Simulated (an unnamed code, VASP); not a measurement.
**ZnAu: VASP beside the unnamed code**

Aim: how closely do two programs agree when they are given the same cell, functional and k mesh? The cell is taken from a series of runs on this material, whose earlier steps may have relaxed, scaled, displaced or heated it; both programs get it as it stands.

Method: plane waves, with VASP 6.6.1 beside it; PBEsol, in the unnamed code.

## (1) Set-up

It takes space group Pm-3m (No. 221, cubic). Conventional cell: a = 3.096 Å, b = 3.096 Å, c = 3.096 Å, α = 90.00°, β = 90.00°, γ = 90.00°. Nearest to Zn lie 8 Au at 2.68 Å. Nearest to Au lie 8 Zn at 2.68 Å. Farther neighbours are not listed.

As a file:

```cif
data_structure
_symmetry_space_group_name_H-M 'Pm-3m'
_symmetry_Int_Tables_number 221
_cell_length_a 3.0962
_cell_length_b 3.0962
_cell_length_c 3.0962
_cell_angle_alpha 90.000
_cell_angle_beta 90.000
_cell_angle_gamma 90.000
_cell_volume 29.68
loop_
_atom_site_label
_atom_site_type_symbol
_atom_site_symmetry_multiplicity
_atom_site_Wyckoff_symbol
_atom_site_fract_x
_atom_site_fract_y
_atom_site_fract_z
_atom_site_occupancy
Zn1 Zn 1 b 0.50000 0.50000 0.50000 1
Au1 Au 1 a 0.00000 0.00000 0.00000 1
```

## (2) VASP: single point, PBEsol, pair 1

A single point takes one fixed geometry, so differences don't come from the geometry; what else differs is listed under the comparison.

Lines of VASP's logs that name or quote its potential files are left out.

INCAR

```
SYSTEM = ZnAu
PREC = Accurate
ENCUT = 500
EDIFF = 1E-06
NELM = 120
ISMEAR = 1
SIGMA = 0.2
LREAL = .FALSE.
ALGO = Normal
GGA = PS
NBANDS = 17
LASPH = .TRUE.
LORBIT = 11
LWAVE = .FALSE.
LCHARG = .FALSE.
ISIF = 2
GGA_COMPAT = .FALSE.
```

POSCAR

```
ZnAu
1.0
    3.0962104562      0.0000000000      0.0000000000
    0.0000000000      3.0962104562      0.0000000000
    0.0000000000      0.0000000000      3.0962104562
Zn Au
1 1
Direct
    0.5000000000      0.5000000000      0.5000000000
    0.0000000000      0.0000000000      0.0000000000
```

KPOINTS

```
Automatic mesh
0
Gamma
16 16 16
0 0 0
```

Potentials, in the order of the species: Zn and Au (PBE family, release 64).

Run with:

```bash
mpirun -np 1 vasp_std
```

Numbers of over 12 decimals in the logs are rounded to 6 here.

Output:

```text
[banner, memory and clock lines left out]
running    1 mpi-ranks, on    1 nodes
 distrk:  each k-point on    1 cores,    1 groups
 distr:  one band on    1 cores,    1 groups

 POSCAR found type information on POSCAR ZnAu
 POSCAR found :  2 types and       2 ions
|                                                                             |
|               ----> ADVICE to this user running VASP <----                  |
|                                                                             |
|     You enforced a specific xc type in the INCAR file but a different       |
|     [... a line on the potential file left out ...]
|     I HOPE YOU KNOW WHAT YOU ARE DOING!                                     |
|                                                                             |

 LDA part: xc-table for (Slater+PW92), standard interpolation
 POSCAR, INCAR and KPOINTS ok, starting setup
 FFT: planning ... GRIDC
 FFT: planning ... GRID_SOFT
 FFT: planning ... GRID
 WAVECAR not read
 entering main loop
       N       E                     dE             d eps       ncg     rms          rms(c)
DAV:   1     0.121147933870E+03    0.12115E+03   -0.11374E+04  5866   0.173E+03
DAV:   2    -0.212321988351E+01   -0.12327E+03   -0.11816E+03  5721   0.312E+02
DAV:   3    -0.649831984668E+01   -0.43751E+01   -0.43470E+01  6407   0.656E+01
DAV:   4    -0.653112944638E+01   -0.32810E-01   -0.32798E-01  6378   0.489E+00
DAV:   5    -0.653147905636E+01   -0.34961E-03   -0.34961E-03  6317   0.541E-01    0.100E+01
DAV:   6    -0.598249967812E+01    0.54898E+00   -0.15941E+00  5984   0.151E+01    0.599E+00
DAV:   7    -0.594994141580E+01    0.32558E-01   -0.43441E-02  7842   0.378E+00    0.309E+00
DAV:   8    -0.593978268412E+01    0.10159E-01   -0.73414E-03  6088   0.959E-01    0.125E-01
DAV:   9    -0.593979988646E+01   -0.17202E-04   -0.34035E-04  6625   0.253E-01    0.564E-02
DAV:  10    -0.593980712190E+01   -0.72354E-05   -0.22514E-05  6971   0.558E-02    0.192E-02
DAV:  11    -0.593980724027E+01   -0.11838E-06   -0.30144E-06  5120   0.225E-02
   1 F= -.59398072E+01 E0= -.59399717E+01  d E =0.493441E-03
```

Hardware: 1 MPI rank of AMD EPYC 9B14 (Zen 4), shared host.

Parts of OUTCAR (step 2):

```text
ion  position               nearest neighbor table
   1  0.500  0.500  0.500-   2 2.68   2 2.68   2 2.68   2 2.68   2 2.68   2 2.68   2 2.68   2 2.68

  LATTYP: Found a simple cubic cell.
 ALAT       =     3.0962104562

 Subroutine GETGRP returns: Found 48 space group operations
 (whereof 48 operations were pure point group operations)

The static configuration has the point symmetry O_h .

 Found    165 irreducible k-points:

   k-points           NKPTS =    165   k-points in BZ     NKDIM =    165   number of bands    NBANDS=     17

   dimension x,y,z NGX =    24 NGY =   24 NGZ =   24
   dimension x,y,z NGXF=    48 NGYF=   48 NGZF=   48

   ENCUT  =  500.0 eV  36.75 Ry    6.06 a.u.   5.65  5.65  5.65*2*pi/ulx,y,z

   NELECT =      23.0000    total number of electrons

 k-points in reciprocal lattice and weights: Automatic mesh
   0.00000000  0.00000000  0.00000000       0.000
   0.06250000  0.00000000  0.00000000       0.001
   0.12500000  0.00000000  0.00000000       0.001
   0.18750000  0.00000000  0.00000000       0.001
   0.25000000  0.00000000  0.00000000       0.001
   0.31250000  0.00000000  0.00000000       0.001
   0.37500000  0.00000000  0.00000000       0.001
   0.43750000  0.00000000  0.00000000       0.001
   0.50000000  0.00000000  0.00000000       0.001
[...]
0.50000000  0.50000000  0.43750000       0.001
   0.50000000  0.50000000  0.50000000       0.000

 average (electrostatic) potential at core
       1 -32.1423       2 -66.7073

 E-fermi :   7.5261

 k-point     1 :       0.0000    0.0000    0.0000
  band No.  band energies     occupation
    ...
      7       1.9337      2.00000
      8       1.9337      2.00000
      9       3.7222      2.00000
     10       3.7222      2.00000
     11       3.7222      2.00000
     12      12.5547      0.00000
     13      12.5547      0.00000
     14      12.5547      0.00000
     15      16.9816      0.00000
     16      20.0106      0.00000
    ...

 k-point     2 :       0.0625    0.0000    0.0000
  band No.  band energies     occupation
    ...
      7       1.9194      2.00000
      8       1.9528      2.00000
      9       3.6620      2.00000
     10       3.6620      2.00000
     11       3.7152      2.00000
     12      11.9869      0.00000
     13      12.6956      0.00000
     14      12.6956      0.00000
     15      17.3451      0.00000
     16      19.9201      0.00000
    ...

 k-point     3 :       0.1250    0.0000    0.0000
  band No.  band energies     occupation
    ...
      7       1.8773      2.00000
      8       2.0073      2.00000
      9       3.4966      2.00000
     10       3.4966      2.00000
     11       3.6951      2.00000
     12      10.7627     -0.00000
     13      13.1030      0.00000
     14      13.1030      0.00000
     15      17.8727      0.00000
     16      19.6707      0.00000
    ...

  Total        0.9116098      0.9116098      0.9116098      0.0000000     -0.0000000      0.0000000
  in kB       49.2071448     49.2071448     49.2071448      0.0000000     -0.0000000      0.0000000
  external PRESSURE =      49.2071448 kB  Pullay stress =       0.0000000 kB

  energy-cutoff  :      500.00
  volume of cell :       29.68
      direct lattice vectors                 reciprocal lattice vectors
     3.096210456  0.000000000  0.000000000     0.322975461  0.000000000  0.000000000
     0.000000000  3.096210456  0.000000000     0.000000000  0.322975461  0.000000000
     0.000000000  0.000000000  3.096210456     0.000000000  0.000000000  0.322975461

 POSITION                                       TOTAL-FORCE (eV/Angst)
 -----------------------------------------------------------------------------------
      1.54811      1.54811      1.54811         0.000000      0.000000      0.000000
      0.00000      0.00000      0.00000         0.000000      0.000000      0.000000
 -----------------------------------------------------------------------------------
    total drift:                                0.000000      0.000000     -0.000000

  FREE ENERGIE OF THE ION-ELECTRON SYSTEM (eV)
  ---------------------------------------------------
  free  energy   TOTEN  =        -5.9398072403 eV

  energy  without entropy=       -5.9403006818  energy(sigma->0) =       -5.93997172

 total charge
# of ion       s       p       d       tot
------------------------------------------
    1        0.535   0.494   9.777  10.805
    2        0.629   0.434   8.707   9.771
--------------------------------------------------
tot          1.164   0.928  18.484  20.576

[... 3 further parts left out ...]
```

This run has no spin polarisation. Its electron count is odd, so without a moment it is a metal by construction.

## (3) the unnamed code: single point, PBEsol, pair 1

The unnamed code runs on its PAW soft_1 files.

The same cell, functional, mesh and smearing now go to the unnamed code, which takes its cutoff from its data sets.

input.yaml

```yaml
crystal:
  lattice:
    - [3.0962104562, 0.0, 0.0]
    - [0.0, 3.0962104562, 0.0]
    - [0.0, 0.0, 3.0962104562]
  atoms:
    - { symbol: Zn, position: [0.5, 0.5, 0.5] }
    - { symbol: Au, position: [0.0, 0.0, 0.0] }
kpoints:
  mp_grid: { grid: [16, 16, 16] }
hamiltonian:
  xc: pbesol
  pseudopotentials: { kind: paw, paw: { folder: soft_1 }, xc_functional: pbe }
scf:
  occupations: { method: methfessel_paxton, width: 0.2 }
output:
  forces: true
  stress: true
  eigenvalues: true
```

Run with:

```bash
dft run input.yaml --threads 4 --pin off --max-ram 10240MiB --backend cpu --events-out ev --progress --plain --runs-dir out
```

Output:

```text
Engine: dft, aarch64-unknown-linux-gnu
Pseudopotentials: kind: paw
Pseudopotential: Zn, paw, valence charge 12, recommended cutoff 420 eV (normal), soft_1/Zn.paw
Pseudopotential: Au, paw, valence charge 19, recommended cutoff 420 eV (normal), soft_1/Au.paw
Functional definition: PBEsol
  exchange = pbesol_x
  correlation = pbesol_c
Crystal: 2 atoms, lattice volume = 29.682 Å³
Basis set: ecut = 420 eV, 587 PW (Γ), exchange–correlation on 48×48×48 points (8 copies of the dense FFT grid, shifted against one another)
Bands: 20, of which v1, the nominal top of the filled ones, is band 16 counted from 1 (15 counted from 0)
Symmetry: 48 space group operations
Space group: Pm-3m (ITA 221), of the structure as read, at distance tolerance 3.1e-5 Å
k-points: 165 of 4096
Non-local potential: Zn, projectors of the file, l = 0: 2, l = 1: 2, l = 2: 3, l = 3: 1
Non-local potential: Au, projectors of the file, l = 0: 3, l = 1: 2, l = 2: 2, l = 3: 1
PAW form: soft (Blöchl's): semilocal exchange-correlation on the pseudo side does not see the compensation charge
PAW frozen core: Zn, regenerated for the run's functional, and the local potential with it (the file was generated under x = pbe(κ = 0.804, μ = 0.219515), c = pbe(β = 0.066725))
PAW frozen core: Au, regenerated for the run's functional, and the local potential with it (the file was generated under x = pbe(κ = 0.804, μ = 0.219515), c = pbe(β = 0.066725))
PAW one-centre angular grid: Zn, 590 points (default); XC on 64 Gauss nodes
PAW one-centre angular grid: Au, 590 points (default); XC on 64 Gauss nodes
Initial density: superposition of atomic densities (chi_scale 0.1, normalization cell, long waves kept (reshape's long-wave potential 0.00 eV rms))
Initial wavefunctions: pseudopotential atomic-orbital guess
Functional: x = pbesol(κ = 0.804, μ = 0.123457), c = pbesol(β = 0.046)
SCF iter   1: F=—  HF=-16292.987773 eV  |F-HF|=—  |Δ(HF+E_count)|=         —  Δρ=1.72e-1  dr2=1.11e1  ethr=3.10e-3  ⟨swp⟩=4.9  Hψ=15241  notcnv=0
preconditioner: auto → none  [metal: Δε(μ)=0.009 eV  Ē_g=13.524 eV  σ=0.200 eV  W_gap=0.04  n_scr=6 (ndim 8)  ℏωp=32.7 eV  f_vac=0.000  D(μ)=0.63/eV (n_scr^D=0)  sad-step TF]
SCF iter   2: F=—  HF=-16291.444619 eV  |F-HF|=—  |Δ(HF+E_count)|=    1.54e0  S|Δr|=    0.00e0  Δρ=9.91e-2  dr2=4.60e0  ethr=3.10e-3  ⟨swp⟩=2.1  Hψ=7209  notcnv=0  defer=40
SCF iter   3: F=—  HF=-16290.361391 eV  |F-HF|=—  |Δ(HF+E_count)|=    1.08e0  S|Δr|=    0.00e0  Δρ=4.31e-2  dr2=3.27e-1  ethr=3.10e-3  ⟨swp⟩=3.0  Hψ=6940  notcnv=0  defer=43
SCF iter   4: F=—  HF=-16290.182917 eV  |F-HF|=—  |Δ(HF+E_count)|=   1.78e-1  S|Δr|=    0.00e0  Δρ=1.87e-2  dr2=4.20e-2  ethr=1.05e-3  ⟨swp⟩=2.0  Hψ=7153  notcnv=0  defer=55
SCF iter   5: F=—  HF=-16290.186971 eV  |F-HF|=—  |Δ(HF+E_count)|=   4.05e-3  S|Δr|=    0.00e0  Δρ=3.67e-3  dr2=2.37e-3  ethr=1.36e-4  ⟨swp⟩=2.0  Hψ=5438  notcnv=0  defer=55
SCF iter   6: F=—  HF=-16290.186968 eV  |F-HF|=—  |Δ(HF+E_count)|=   3.05e-6  S|Δr|=    0.00e0  Δρ=3.43e-4  dr2=4.34e-5  ethr=7.66e-6  ⟨swp⟩=2.7  Hψ=5885  notcnv=0  defer=55
SCF iter   7: F=—  HF=-16290.186960 eV  |F-HF|=—  |Δ(HF+E_count)|=   8.56e-6  S|Δr|=    0.00e0  Δρ=4.69e-5  dr2=3.52e-7  ethr=1.40e-7  ⟨swp⟩=2.1  Hψ=4414  notcnv=0  defer=55
SCF iter   8: F=-16290.186960 eV  HF=-16290.186960 eV  |F-HF|=8.02e-9  |Δ(HF+E_count)|=   2.08e-7  S|Δr|=    0.00e0  Δρ=6.98e-6  dr2=9.86e-9  ethr=3.23e-10  ⟨swp⟩=7.7  Hψ=16120  notcnv=0
SCF 1 converged in 8 iterations: F = -16290.186960 eV  dr2 = 9.86e-9
  greatest PAW one-centre occupation: 1.000 electrons in one spin orbital (limit 2), on the Au atom at site 1 (counted from 0), in its partial waves of l = 0
SCF converged after 8 iterations
Stability not checked: this state was not tested for a lower state beside it, because cold or Methfessel-Paxton smearing, or corrected tetrahedra, fill the levels in a way that the test cannot read (fill_not_monotonic; see scf.lower_state_search)
Free energy (F): -16290.186960 eV
Harris-Foulkes:  -16290.186960 eV  (|F-HF|=8.02e-9)
Internal energy: -16290.187468 eV  (E = F + TS)
E sigma→0 (E₀):  -16290.187087 eV
Entropy (-TS):   0.000509 eV (0.254 meV/atom)
Fermi energy:    17.922862 eV
--- Per-component energies (eV) ---
  E_band       = -144.909584
  E_kinetic    = 727.033231
  E_local      = -3365.751670  (includes V_loc(G=0)·N_el)
  E_nonlocal   = 920.115420
  E_hartree    = 1352.005735
  E_xc         = -293.503342
  E_vxc        = -314.614390  (∫ρ·V_xc dr)
  E_paw        = -11448.982263  (= ΣΔE_a)
  E_vpaw       = -815.711787  (= ΣTr[D̂ρ^β])
  E_aug_tail   = 0.001338  (compensation charges beyond the density's cutoff)
  E_ewald      = -4182.212801
  E_core_change = 1.106883  (= ΣΔE_core)
  E_smearing   = 0.000509  (= −TS)
  E_closure    = 0.000000  (closes the sum)
  Σ components = -16290.186960   (vs F -16290.186960, Δ=0.00e0)
--- Forces (eV/Å), atoms counted from 1 ---
  atom   1  Zn     0.00000000    -0.00000000     0.00000000
  atom   2  Au    -0.00000000     0.00000000     0.00000000
  max |Σ_I F_I| component: 3.62e-29 eV/Å
--- Stress (GPa, compression-positive) ---
        4.722093      -0.000000       0.000000
       -0.000000       4.722093       0.000000
        0.000000       0.000000       4.722093
  P = ⅓ Tr σ = 4.7221 GPa (47.221 kbar)
--- Band table (eV; the first three rows and the last of 165) ---
  k-point 0: bands = [... 12 lower, 14.1293, 14.1293, 14.1293, 22.9299, 22.9299, 22.9299, 27.3510, 30.3424]
  k-point 1: bands = [... 12 lower, 14.0685, 14.0685, 14.1220, 22.3639, 23.0714, 23.0714, 27.7152, 30.2520]
  k-point 2: bands = [... 12 lower, 13.9016, 13.9016, 14.1011, 21.1438, 23.4804, 23.4804, 28.2426, 30.0031]
  k-point 164: bands = [... 12 lower, 14.8003, 14.8003, 19.4267, 21.7059, 21.7059, 21.7059, 21.7596, 24.0592]
```

The job ended after 1.5 s (4 threads of Arm Neoverse V2, shared host; peak memory 0.38 GiB).

The column dr2 measures how far the density is from self-consistency, as an energy; F and HF (Harris–Foulkes) agree once it is small.

The run ends at a pressure of 4.72 GPa.

## (4) Differences

Known differences besides the potentials themselves: the data sets hold 31 valence electrons in the unnamed code (on its PAW soft_1 files) and 23 in VASP; the cutoff is 420 eV in the unnamed code and 500 eV in VASP; the unnamed code makes its cores anew for this functional, VASP keeps those of its PBE data sets. Total energies have different zeros and are not compared.

The two programs side by side:

```csv
quantity,unnamed code,VASP,difference
pressure (GPa),4.72,4.92,-0.20
```

## (5) the unnamed code: single point, PBEsol, pair 2

With cell and atoms fixed, the geometry can't cause a difference; cores, projectors, grids and the points listed under the comparison can. The cell compared in this pair holds 31.52 Å³, against 29.68 Å³ for the pair before.

The cell is taken from a series of runs on this material, whose earlier steps may have relaxed, scaled, displaced or heated it; both programs get it as it stands.

input.yaml, as its differences from that of step 3:

```diff
@@ -2,5 +2,5 @@
   lattice:
-    - [3.0962104562, 0.0, 0.0]
-    - [0.0, 3.0962104562, 0.0]
-    - [0.0, 0.0, 3.0962104562]
+    - [3.1587770193, 0.0, 0.0]
+    - [0.0, 3.1587770193, 0.0]
+    - [0.0, 0.0, 3.1587770193]
   atoms:
```

Output:

```text
[...]
Crystal: 2 atoms, lattice volume = 31.518 Å³
Basis set: ecut = 420 eV, 619 PW (Γ), exchange–correlation on 48×48×48 points (8 copies of the dense FFT grid, shifted against one another)
Bands: 20, of which v1, the nominal top of the filled ones, is band 16 counted from 1 (15 counted from 0)
Symmetry: 48 space group operations
[...]
k-points: 165 of 4096
[...]
--- Band table (eV; the first three rows and the last of 165) ---
  k-point 0: bands = [... 12 lower, 12.8752, 12.8752, 12.8752, 21.4892, 21.4892, 21.4892, 25.2269, 28.5584]
  k-point 1: bands = [... 12 lower, 12.8222, 12.8222, 12.8694, 20.9067, 21.6197, 21.6197, 25.6100, 28.4880]
  k-point 2: bands = [... 12 lower, 12.6763, 12.6763, 12.8529, 19.6898, 21.9980, 21.9980, 26.1726, 28.2909]
  k-point 164: bands = [... 12 lower, 13.5031, 13.5031, 17.9005, 20.0179, 20.2756, 20.2756, 20.2756, 22.3927]
[key lines of the parts left out:]
SCF converged after 8 iterations
Free energy (F): -16290.188555 eV
Fermi energy:    16.540685 eV
P = ⅓ Tr σ = -3.8914 GPa (-38.914 kbar)
```

Elapsed: 1.6 s, on 4 threads of Arm Neoverse V2, shared host; peak memory 0.38 GiB.

The run ends at a pressure of -3.89 GPa.

## (6) VASP: single point, PBEsol, pair 2

The same cell, functional, mesh and smearing now go to VASP, with its own data sets.

INCAR is that of step 2.

POSCAR

```
ZnAu
1.0
    3.1587770193      0.0000000000      0.0000000000
    0.0000000000      3.1587770193      0.0000000000
    0.0000000000      0.0000000000      3.1587770193
Zn Au
1 1
Direct
    0.5000000000      0.5000000000      0.5000000000
    0.0000000000      0.0000000000      0.0000000000
```

KPOINTS is that of step 2.

Run with:

```bash
mpirun -np 1 vasp_std
```

Output:

```text
[banner, memory and clock lines left out]
running    1 mpi-ranks, on    1 nodes
[...]
[... a notice as in an earlier step ...]

 LDA part: xc-table for (Slater+PW92), standard interpolation
 POSCAR, INCAR and KPOINTS ok, starting setup
[...]
entering main loop
       N       E                     dE             d eps       ncg     rms          rms(c)
DAV:   1     0.122838596062E+03    0.12284E+03   -0.11294E+04  5746   0.170E+03
DAV:   2    -0.194714094119E+01   -0.12479E+03   -0.11981E+03  5697   0.311E+02
DAV:   3    -0.647532592046E+01   -0.45282E+01   -0.45060E+01  6434   0.665E+01
DAV:   4    -0.650988711119E+01   -0.34561E-01   -0.34552E-01  6462   0.504E+00
[...]
DAV:   9    -0.594468968409E+01   -0.24551E-04   -0.41361E-04  6607   0.244E-01    0.642E-02
DAV:  10    -0.594469480463E+01   -0.51205E-05   -0.30150E-05  7074   0.695E-02    0.181E-02
DAV:  11    -0.594469477290E+01    0.31722E-07   -0.47946E-06  5830   0.373E-02
   1 F= -.59446948E+01 E0= -.59447230E+01  d E =0.846722E-04
```

From OUTCAR (step 6):

```text
  Total       -0.7409045     -0.7409045     -0.7409045     -0.0000000      0.0000000     -0.0000000
  in kB      -37.6630883    -37.6630883    -37.6630883     -0.0000000      0.0000000     -0.0000000
  external PRESSURE =     -37.6630883 kB  Pullay stress =       0.0000000 kB

 POSITION                                       TOTAL-FORCE (eV/Angst)
 -----------------------------------------------------------------------------------
      1.57939      1.57939      1.57939         0.000000      0.000000      0.000000
      0.00000      0.00000      0.00000         0.000000      0.000000      0.000000
 -----------------------------------------------------------------------------------
    total drift:                                0.000000      0.000000     -0.000000

  FREE ENERGIE OF THE ION-ELECTRON SYSTEM (eV)
  ---------------------------------------------------
  free  energy   TOTEN  =        -5.9446947729 eV

  energy  without entropy=       -5.9447794451  energy(sigma->0) =       -5.94472300

[... 1 part as in an earlier step ...]

[... 2 further parts left out ...]
[key lines of the parts left out:]
E-fermi :   6.7437
```

The run ends at a pressure of -3.77 GPa.

## (7) Side by side

What differs besides the data sets and the points named for the pairs above, as far as they apply: the data sets hold 31 valence electrons in the unnamed code (on its PAW soft_1 files) and 23 in VASP. Total energies have different zeros and are not compared.

Compared:

```csv
quantity,unnamed code,VASP,difference
pressure (GPa),-3.89,-3.77,-0.13
```

## (8) Summary of results

| Quantity | Value |
| --- | --- |
| difference in pressure (single point, PBEsol, pair 1) | -0.20 GPa |
| difference in pressure (single point, PBEsol, pair 2) | -0.13 GPa |

What this shows: The difference in pressure is -0.20 GPa (single point, PBEsol, pair 1), within the 1 GPa picked in this series as the mark of a large difference. The data sets hold unlike numbers of valence electrons (31 in the unnamed code and 23 in VASP), so part of the differences may come from the potentials. Such differences can come from data sets, numerical settings and the points named under the comparisons, not from the functional's error against experiment.

[Lines on the potential files, build, host, timing and source positions are cut from VASP's logs without a mark.]

[Logs are printed without paths, hosts, clocks, repeated set-up lines and the standing remarks that a program may print on its own settings, such as how far it seeks lower states.]

[Hosts, paths, dates, database ids (printed as entryN), source tags and the programs' standing remarks are cut or masked in the printed files.]

[VASP runs that did not converge can be left out without a line of their own.]
